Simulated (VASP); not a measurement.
# How number of MPI ranks and SCF solver change a VASP run on CaB6

Aim: find what the number of MPI ranks and SCF solver change for CaB6, and what they cost. The series runs use PBE. The number of MPI ranks tried: 1 ranks; 2 ranks; 4 ranks; 8 ranks. The SCF solver tried: ALGO = Normal; ALGO = Fast; ALGO = VeryFast; ALGO = All; ALGO = Damped; AMIX = 0.1, BMIX = 0.01; AMIX = 0.8; IMIX = 1, AMIX = 0.2. The start is a cell from a database of measured crystal structures.

Calculated with VASP 6.6.1; PBE; plane waves and PAW (Ca_sv, B).

The database entry behind the starting cell differs from later determinations by our own check (0.1 to 0.3 % short, old inner coordinate), so it need not match the best structure at ambient conditions.

### 1. Set-up

It takes space group Pm-3m (No. 221, cubic). The conventional cell has a = 4.145 Å, b = 4.145 Å, c = 4.145 Å, α = 90.00°, β = 90.00°, γ = 90.00°. Ca has 24 B at 3.05 Å nearest. Nearest to B lie 6 B at 1.72 to 2.43 Å and 4 Ca at 3.05 Å. Farther neighbours are not listed.

Structure file:

```xyz
7
Lattice="4.1450 0.0000 0.0000 0.0000 4.1450 0.0000 0.0000 0.0000 4.1450" Properties=species:S:1:pos:R:3 pbc="T T T"
Ca    2.0725    2.0725    2.0725
B     0.0000    0.0000    1.2145
B     0.0000    0.0000    2.9305
B     1.2145    0.0000    0.0000
B     2.9305    0.0000    0.0000
B     0.0000    1.2145    0.0000
B     0.0000    2.9305    0.0000
```

### 2. Number of MPI ranks: 1 ranks

The same run on more MPI ranks shows how well it scales. PBE, the usual starting point, adds the gradient of the density.

INCAR

```
SYSTEM = CaB6
PREC = Accurate
ENCUT = 420
EDIFF = 1E-06
NELM = 100
ISMEAR = -1
SIGMA = 0.05
LREAL = .FALSE.
ALGO = Normal
GGA = PE
NBANDS = 21
LORBIT = 11
LWAVE = .FALSE.
LCHARG = .FALSE.
ISIF = 2
```

POSCAR

```
CaB6
1.0
    4.1450000000      0.0000000000      0.0000000000
    0.0000000000      4.1450000000      0.0000000000
    0.0000000000      0.0000000000      4.1450000000
Ca B
1 6
Direct
    0.5000000000      0.5000000000      0.5000000000
    0.0000000000      0.0000000000      0.2930000000
    0.0000000000      0.0000000000      0.7070000000
    0.2930000000      0.0000000000      0.0000000000
    0.7070000000      0.0000000000      0.0000000000
    0.0000000000      0.2930000000      0.0000000000
    0.0000000000      0.7070000000      0.0000000000
```

KPOINTS

```
Automatic mesh
0
Gamma
7 7 7
0 0 0
```

PAW data sets: Ca_sv and B (PBE family, release 64).

Run with:

```console
mpirun -np 1 vasp_std
```

The program printed:

```text
[banner, memory and clock lines left out]
running    1 mpi-ranks, on    1 nodes
 distrk:  each k-point on    1 cores,    1 groups
 distr:  one band on    1 cores,    1 groups

 POSCAR found type information on POSCAR CaB
 POSCAR found :  2 types and       7 ions
 LDA part: xc-table for (Slater+PW92), standard interpolation
 POSCAR, INCAR and KPOINTS ok, starting setup
 FFT: planning ... GRIDC
 FFT: planning ... GRID_SOFT
 FFT: planning ... GRID
 WAVECAR not read
 entering main loop
       N       E                     dE             d eps       ncg     rms          rms(c)
DAV:   1     0.127617055706E+03    0.12762E+03   -0.11852E+04   840   0.106E+03
DAV:   2    -0.431598896368E+02   -0.17078E+03   -0.16511E+03  1084   0.272E+02
DAV:   3    -0.504784884948E+02   -0.73186E+01   -0.72979E+01  1430   0.506E+01
DAV:   4    -0.506097691721E+02   -0.13128E+00   -0.13104E+00  1168   0.559E+00
DAV:   5    -0.506143387949E+02   -0.45696E-02   -0.45692E-02  1285   0.789E-01    0.104E+01
DAV:   6    -0.457303645301E+02    0.48840E+01   -0.68354E+00  1127   0.139E+01    0.529E+00
DAV:   7    -0.449286645687E+02    0.80170E+00   -0.53756E+00  1178   0.103E+01    0.157E+00
DAV:   8    -0.449718538329E+02   -0.43189E-01   -0.11102E+00  1159   0.588E+00    0.957E-01
DAV:   9    -0.449167752801E+02    0.55079E-01   -0.14369E-01  1129   0.205E+00    0.211E-01
DAV:  10    -0.449159851430E+02    0.79014E-03   -0.32829E-02  1310   0.859E-01    0.142E-01
DAV:  11    -0.449161463790E+02   -0.16124E-03   -0.26423E-03   983   0.303E-01    0.538E-02
DAV:  12    -0.449161802579E+02   -0.33879E-04   -0.12313E-04  1172   0.680E-02    0.309E-02
DAV:  13    -0.449161476377E+02    0.32620E-04   -0.23879E-04  1153   0.815E-02    0.589E-03
DAV:  14    -0.449161473827E+02    0.25504E-06   -0.14606E-05  1109   0.248E-02    0.284E-03
DAV:  15    -0.449161470097E+02    0.37302E-06   -0.60032E-07   673   0.473E-03
   1 F= -.44916147E+02 E0= -.44915805E+02  d E =-.684172E-03
```

Run time: 11 s. Hardware: 1 MPI rank of AMD EPYC 9R45, shared host; peak memory 0.13 GiB.

The logs omit lines about the potential files and the build; timing stands in the text.

Parts of OUTCAR (step 2):

```text
ion  position               nearest neighbor table
   1  0.500  0.500  0.500-
   2  0.000  0.000  0.293-   3 1.72   4 1.72   5 1.72   6 1.72   7 1.72
   3  0.000  0.000  0.707-   2 1.72   4 1.72   5 1.72   6 1.72   7 1.72
   4  0.293  0.000  0.000-   5 1.72   3 1.72   2 1.72   6 1.72   7 1.72
   5  0.707  0.000  0.000-   4 1.72   3 1.72   2 1.72   6 1.72   7 1.72
   6  0.000  0.293  0.000-   7 1.72   3 1.72   4 1.72   5 1.72   2 1.72
   7  0.000  0.707  0.000-   6 1.72   3 1.72   4 1.72   5 1.72   2 1.72

  LATTYP: Found a simple cubic cell.
 ALAT       =     4.1450000000

 Subroutine GETGRP returns: Found 48 space group operations
 (whereof 48 operations were pure point group operations)

The static configuration has the point symmetry O_h .

 Found     20 irreducible k-points:

   k-points           NKPTS =     20   k-points in BZ     NKDIM =     20   number of bands    NBANDS=     21

   dimension x,y,z NGX =    28 NGY =   28 NGZ =   28
   dimension x,y,z NGXF=    56 NGYF=   56 NGZF=   56

   ENCUT  =  420.0 eV  30.87 Ry    5.56 a.u.   6.93  6.93  6.93*2*pi/ulx,y,z

   NELECT =      28.0000    total number of electrons

 k-points in reciprocal lattice and weights: Automatic mesh
   0.00000000  0.00000000  0.00000000       0.003
   0.14285714  0.00000000  0.00000000       0.017
   0.28571429  0.00000000  0.00000000       0.017
   0.42857143  0.00000000  0.00000000       0.017
   0.14285714  0.14285714  0.00000000       0.035
   0.28571429  0.14285714  0.00000000       0.070
   0.42857143  0.14285714  0.00000000       0.070
   0.28571429  0.28571429  0.00000000       0.035
   0.42857143  0.28571429  0.00000000       0.070
[...]
0.42857143  0.42857143  0.28571429       0.070
   0.42857143  0.42857143  0.42857143       0.023

 average (electrostatic) potential at core
       1 -45.4999       2 -26.6599       3 -26.6599       4 -26.6599       5 -26.6599
       6 -26.6599       7 -26.6599

 E-fermi :   4.6171

 k-point     1 :       0.0000    0.0000    0.0000
  band No.  band energies     occupation
    ...
     10      -0.4101      2.00000
     11      -0.4101      2.00000
     12       4.1222      1.99990
     13       4.1222      1.99990
     14       4.1222      1.99990
     15       7.7143      0.00000
     16       7.7143      0.00000
     17       7.7143      0.00000
     18       8.0409      0.00000
     19       8.0409      0.00000
    ...

 k-point     2 :       0.1429    0.0000    0.0000
  band No.  band energies     occupation
    ...
     10      -0.3421      2.00000
     11       0.3830      2.00000
     12       3.6422      2.00000
     13       3.6422      2.00000
     14       4.1827      1.99966
     15       6.5059      0.00000
     16       8.1797      0.00000
     17       8.1808      0.00000
     18       8.1808      0.00000
     19       9.2024      0.00000
    ...

 k-point     3 :       0.2857    0.0000    0.0000
  band No.  band energies     occupation
    ...
     10      -0.1742      2.00000
     11       1.7765      2.00000
     12       2.8280      2.00000
     13       2.8280      2.00000
     14       4.3299      1.99362
     15       5.4068      0.00000
     16       8.1579      0.00000
     17       8.1579      0.00000
     18       8.4748      0.00000
     19       8.7674      0.00000
    ...

  Total        1.0946605      1.0946605      1.0946605      0.0000000     -0.0000000      0.0000000
  in kB       24.6272797     24.6272797     24.6272797      0.0000000     -0.0000000      0.0000000
  external PRESSURE =      24.6272797 kB  Pullay stress =       0.0000000 kB

  energy-cutoff  :      420.00
  volume of cell :       71.22
      direct lattice vectors                 reciprocal lattice vectors
     4.145000000  0.000000000  0.000000000     0.241254524  0.000000000  0.000000000
     0.000000000  4.145000000  0.000000000     0.000000000  0.241254524  0.000000000
     0.000000000  0.000000000  4.145000000     0.000000000  0.000000000  0.241254524

 POSITION                                       TOTAL-FORCE (eV/Angst)
 -----------------------------------------------------------------------------------
      2.07250      2.07250      2.07250         0.000000      0.000000     -0.000000
      0.00000      0.00000      1.21448        -0.000000     -0.000000      1.399232
      0.00000      0.00000      2.93052         0.000000     -0.000000     -1.399232
      1.21448      0.00000      0.00000         1.399232     -0.000000     -0.000000
      2.93052      0.00000      0.00000        -1.399232      0.000000     -0.000000
      0.00000      1.21448      0.00000        -0.000000      1.399232     -0.000000
      0.00000      2.93052      0.00000         0.000000     -1.399232     -0.000000
 -----------------------------------------------------------------------------------
    total drift:                                0.000000      0.000000      0.000000

  FREE ENERGIE OF THE ION-ELECTRON SYSTEM (eV)
  ---------------------------------------------------
  free  energy   TOTEN  =       -44.9161470097 eV

  energy  without entropy=      -44.9154628381  energy(sigma->0) =      -44.91580492

 total charge
# of ion       s       p       d       tot
------------------------------------------
    1        2.012   5.840   0.205   8.057
    2        0.701   1.389   0.000   2.090
    3        0.701   1.389   0.000   2.090
    4        0.701   1.389   0.000   2.090
    5        0.701   1.389   0.000   2.090
    6        0.701   1.389   0.000   2.090
    7        0.701   1.389   0.000   2.090
--------------------------------------------------
tot          6.220  14.175   0.205  20.600

[... 3 further parts left out ...]
```

The gap is read on the k-mesh alone, so it is an upper bound where the band edges lie off the mesh.

Numbers from this step:

| Item | Value |
| --- | --- |
| electronic steps | 15 |
| electrons | 28 |
| bands | 21 |
| irreducible k points | 20 |
| symmetry operations | 48 |
| free energy (TOTEN) | -44.92 eV |
| energy at zero smearing | -44.92 eV |
| Fermi energy | 4.617 eV |
| pressure | 2.463 GPa |
| metallic | no |
| valence top at k | 0.4286, 0, 0 |
| conduction bottom at k | 0.4286, 0, 0 |
| least direct gap at k | 0.4286, 0, 0 |
| gap on the k-mesh | 0.3053 eV |
| least direct gap on the k-mesh | 0.3053 eV |

The series starts at -6.4165 eV an atom and 2.46 GPa, after 15 cycles in 11 s.

### 3. Number of MPI ranks: 2 ranks

INCAR, as its differences from that of step 2:

```diff
@@ -14,2 +14,3 @@
 LCHARG = .FALSE.
+KPAR = 2
 ISIF = 2
```

POSCAR is that of step 2.

KPOINTS is that of step 2.

Run with:

```console
mpirun -np 2 vasp_std
```

The program printed:

```text
[banner, memory and clock lines left out]
running    2 mpi-ranks, on    1 nodes
[...]
LDA part: xc-table for (Slater+PW92), standard interpolation
 POSCAR, INCAR and KPOINTS ok, starting setup
[...]
entering main loop
       N       E                     dE             d eps       ncg     rms          rms(c)
[... 12 cycles as in an earlier step ...]
DAV:  13    -0.449161476378E+02    0.32620E-04   -0.23879E-04  1153   0.815E-02    0.589E-03
DAV:  14    -0.449161473823E+02    0.25546E-06   -0.14606E-05  1109   0.248E-02    0.284E-03
DAV:  15    -0.449161470093E+02    0.37303E-06   -0.60032E-07   673   0.473E-03
   1 F= -.44916147E+02 E0= -.44915805E+02  d E =-.684172E-03
```

Run time: 6.4 s. Hardware: 2 MPI ranks; peak memory 0.27 GiB; 12 s of CPU time.

Parts of OUTCAR (step 3):

```text
  Total        1.0946605      1.0946605      1.0946605     -0.0000000     -0.0000000      0.0000000
  in kB       24.6272796     24.6272796     24.6272796     -0.0000000     -0.0000000      0.0000000
  external PRESSURE =      24.6272796 kB  Pullay stress =       0.0000000 kB

 POSITION                                       TOTAL-FORCE (eV/Angst)
 -----------------------------------------------------------------------------------
      2.07250      2.07250      2.07250         0.000000     -0.000000     -0.000000
      0.00000      0.00000      1.21448         0.000000     -0.000000      1.399232
      0.00000      0.00000      2.93052        -0.000000     -0.000000     -1.399232
      1.21448      0.00000      0.00000         1.399232     -0.000000     -0.000000
      2.93052      0.00000      0.00000        -1.399232     -0.000000      0.000000
      0.00000      1.21448      0.00000         0.000000      1.399232      0.000000
      0.00000      2.93052      0.00000         0.000000     -1.399232     -0.000000
 -----------------------------------------------------------------------------------
    total drift:                                0.000000      0.000000      0.000000

  FREE ENERGIE OF THE ION-ELECTRON SYSTEM (eV)
  ---------------------------------------------------
  free  energy   TOTEN  =       -44.9161470093 eV

  energy  without entropy=      -44.9154628377  energy(sigma->0) =      -44.91580492

[... 2 parts as in an earlier step ...]

[... 1 further part left out ...]
[key lines of the parts left out:]
E-fermi :   4.6171
```

Against the first of the series the energy stays within 0.01 meV an atom and the pressure within 0.01 GPa, after 15 cycles in 6.4 s.

### 4. Number of MPI ranks: 4 ranks

INCAR, as its differences from that of step 3:

```diff
@@ -14,3 +14,3 @@
 LCHARG = .FALSE.
-KPAR = 2
+KPAR = 4
 ISIF = 2
```

POSCAR is that of step 3.

KPOINTS is that of step 3.

Run with:

```console
mpirun -np 4 vasp_std
```

The program printed:

```text
[banner, memory and clock lines left out]
running    4 mpi-ranks, on    1 nodes
[...]
LDA part: xc-table for (Slater+PW92), standard interpolation
 POSCAR, INCAR and KPOINTS ok, starting setup
[...]
entering main loop
       N       E                     dE             d eps       ncg     rms          rms(c)
[... 5 cycles as in an earlier step ...]
DAV:   6    -0.457303645302E+02    0.48840E+01   -0.68354E+00  1127   0.139E+01    0.529E+00
[... 2 cycles as in an earlier step ...]
DAV:   9    -0.449167752802E+02    0.55079E-01   -0.14369E-01  1129   0.205E+00    0.211E-01
[... 4 cycles as in an earlier step ...]
DAV:  14    -0.449161473822E+02    0.25559E-06   -0.14606E-05  1109   0.248E-02    0.284E-03
DAV:  15    -0.449161470092E+02    0.37307E-06   -0.60032E-07   673   0.473E-03
   1 F= -.44916147E+02 E0= -.44915805E+02  d E =-.684172E-03
```

Wall time 4.2 s (4 MPI ranks); peak memory 0.55 GiB; 14 s of CPU time.

OUTCAR, selected parts (step 4):

```text
  Total        1.0946606      1.0946606      1.0946606      0.0000000     -0.0000000      0.0000000
  in kB       24.6272799     24.6272799     24.6272799      0.0000000     -0.0000000      0.0000000
  external PRESSURE =      24.6272799 kB  Pullay stress =       0.0000000 kB

 POSITION                                       TOTAL-FORCE (eV/Angst)
 -----------------------------------------------------------------------------------
      2.07250      2.07250      2.07250         0.000000      0.000000      0.000000
      0.00000      0.00000      1.21448         0.000000      0.000000      1.399232
      0.00000      0.00000      2.93052         0.000000      0.000000     -1.399232
      1.21448      0.00000      0.00000         1.399232      0.000000     -0.000000
      2.93052      0.00000      0.00000        -1.399232      0.000000      0.000000
      0.00000      1.21448      0.00000         0.000000      1.399232     -0.000000
      0.00000      2.93052      0.00000         0.000000     -1.399232      0.000000
 -----------------------------------------------------------------------------------
    total drift:                                0.000000      0.000000      0.000000

  FREE ENERGIE OF THE ION-ELECTRON SYSTEM (eV)
  ---------------------------------------------------
  free  energy   TOTEN  =       -44.9161470092 eV

  energy  without entropy=      -44.9154628376  energy(sigma->0) =      -44.91580492

[... 2 parts as in an earlier step ...]

[... 1 further part left out ...]
[key lines of the parts left out:]
E-fermi :   4.6171
```

Against the first of the series the energy stays within 0.01 meV an atom and the pressure within 0.01 GPa, after 15 cycles in 4.2 s.

### 5. Number of MPI ranks: 8 ranks

INCAR, as its differences from that of step 4:

```diff
@@ -14,3 +14,3 @@
 LCHARG = .FALSE.
-KPAR = 4
+KPAR = 8
 ISIF = 2
```

POSCAR is that of step 4.

KPOINTS is that of step 4.

Run with:

```console
mpirun -np 8 vasp_std
```

The program printed:

```text
[banner, memory and clock lines left out]
running    8 mpi-ranks, on    1 nodes
[...]
|                                                                             |
|           W    W    AA    RRRRR   N    N  II  N    N   GGGG   !!!           |
|           W    W   A  A   R    R  NN   N  II  NN   N  G    G  !!!           |
|           W    W  A    A  R    R  N N  N  II  N N  N  G       !!!           |
|           W WW W  AAAAAA  RRRRR   N  N N  II  N  N N  G  GGG   !            |
|           WW  WW  A    A  R   R   N   NN  II  N   NN  G    G                |
|           W    W  A    A  R    R  N    N  II  N    N   GGGG   !!!           |
|                                                                             |
|     For optimal performance we recommend to set                             |
|       NCORE = 2 up to number-of-cores-per-socket                            |
|     NCORE specifies how many cores store one orbital (NPAR=cpu/NCORE).      |
|     This setting can greatly improve the performance of VASP for DFT.       |
|     The default, NCORE=1 might be grossly inefficient on modern             |
|     multi-core architectures or massively parallel machines. Do your        |
|     Unfortunately you need to use the default for GW and RPA                |
|     calculations (for HF NCORE is supported but not extensively tested      |
|     yet).                                                                   |
|                                                                             |

 LDA part: xc-table for (Slater+PW92), standard interpolation
 POSCAR, INCAR and KPOINTS ok, starting setup
[...]
entering main loop
       N       E                     dE             d eps       ncg     rms          rms(c)
[... 13 cycles as in an earlier step ...]
DAV:  14    -0.449161473828E+02    0.25495E-06   -0.14606E-05  1109   0.248E-02    0.284E-03
[... 1 cycle as in an earlier step ...]
   1 F= -.44916147E+02 E0= -.44915805E+02  d E =-.684172E-03
```

Run time: 3.4 s. Hardware: 8 MPI ranks; peak memory 1.2 GiB.

From OUTCAR (step 5):

```text
  Total        1.0946605      1.0946605      1.0946605      0.0000000     -0.0000000      0.0000000
  in kB       24.6272795     24.6272795     24.6272795      0.0000000     -0.0000000      0.0000000
  external PRESSURE =      24.6272795 kB  Pullay stress =       0.0000000 kB

 POSITION                                       TOTAL-FORCE (eV/Angst)
 -----------------------------------------------------------------------------------
      2.07250      2.07250      2.07250         0.000000     -0.000000      0.000000
      0.00000      0.00000      1.21448         0.000000     -0.000000      1.399232
      0.00000      0.00000      2.93052         0.000000     -0.000000     -1.399232
      1.21448      0.00000      0.00000         1.399232     -0.000000     -0.000000
      2.93052      0.00000      0.00000        -1.399232     -0.000000      0.000000
      0.00000      1.21448      0.00000         0.000000      1.399232     -0.000000
      0.00000      2.93052      0.00000         0.000000     -1.399232      0.000000
 -----------------------------------------------------------------------------------
    total drift:                                0.000000      0.000000      0.000000

[... 4 parts as in an earlier step ...]

[... 1 further part left out ...]
[key lines of the parts left out:]
E-fermi :   4.6171
```

Against the first of the series the energy stays within 0.01 meV an atom and the pressure within 0.01 GPa, after 15 cycles in 3.4 s.

### 6. The number of MPI ranks series as a table

This step: convergence of PBE results with the layout; plane waves and PAW (VASP 6.6.1).

This step runs nothing: it gathers the runs above.

Differences are taken from the run with 1 ranks. Results of the series, by row:

```
setting     status  energy less the reference (meV/atom)  pressure (GPa)  largest force difference (meV/Å)  gap (eV)  SCF cycles  wall time (s)
1 ranks  converged                                     0           2.463                                 0    0.3053          15           11.2
2 ranks  converged                                     0           2.463                                 0    0.3053          15            6.4
4 ranks  converged                                     0           2.463                                 0    0.3053          15            4.2
8 ranks  converged                                     0           2.463                                 0    0.3053          15            3.4
```

(Part 1 of 3 ends here.)

[Lines on the potential files, build, host, timing and source positions are cut from VASP's logs without a mark.]

[Logs are printed without paths, hosts, clocks, repeated set-up lines and the standing remarks that a program may print on its own settings, such as how far it seeks lower states.]

[Hosts, paths, dates, database ids (printed as entryN), source tags and the programs' standing remarks are cut or masked in the printed files.]

[A measured line is paired with the nearest computed mode of its activity, which favours agreement.]

[In band tables of VASP the shares of atoms and orbitals are scaled to a sum of 1 inside the atoms' spheres.]
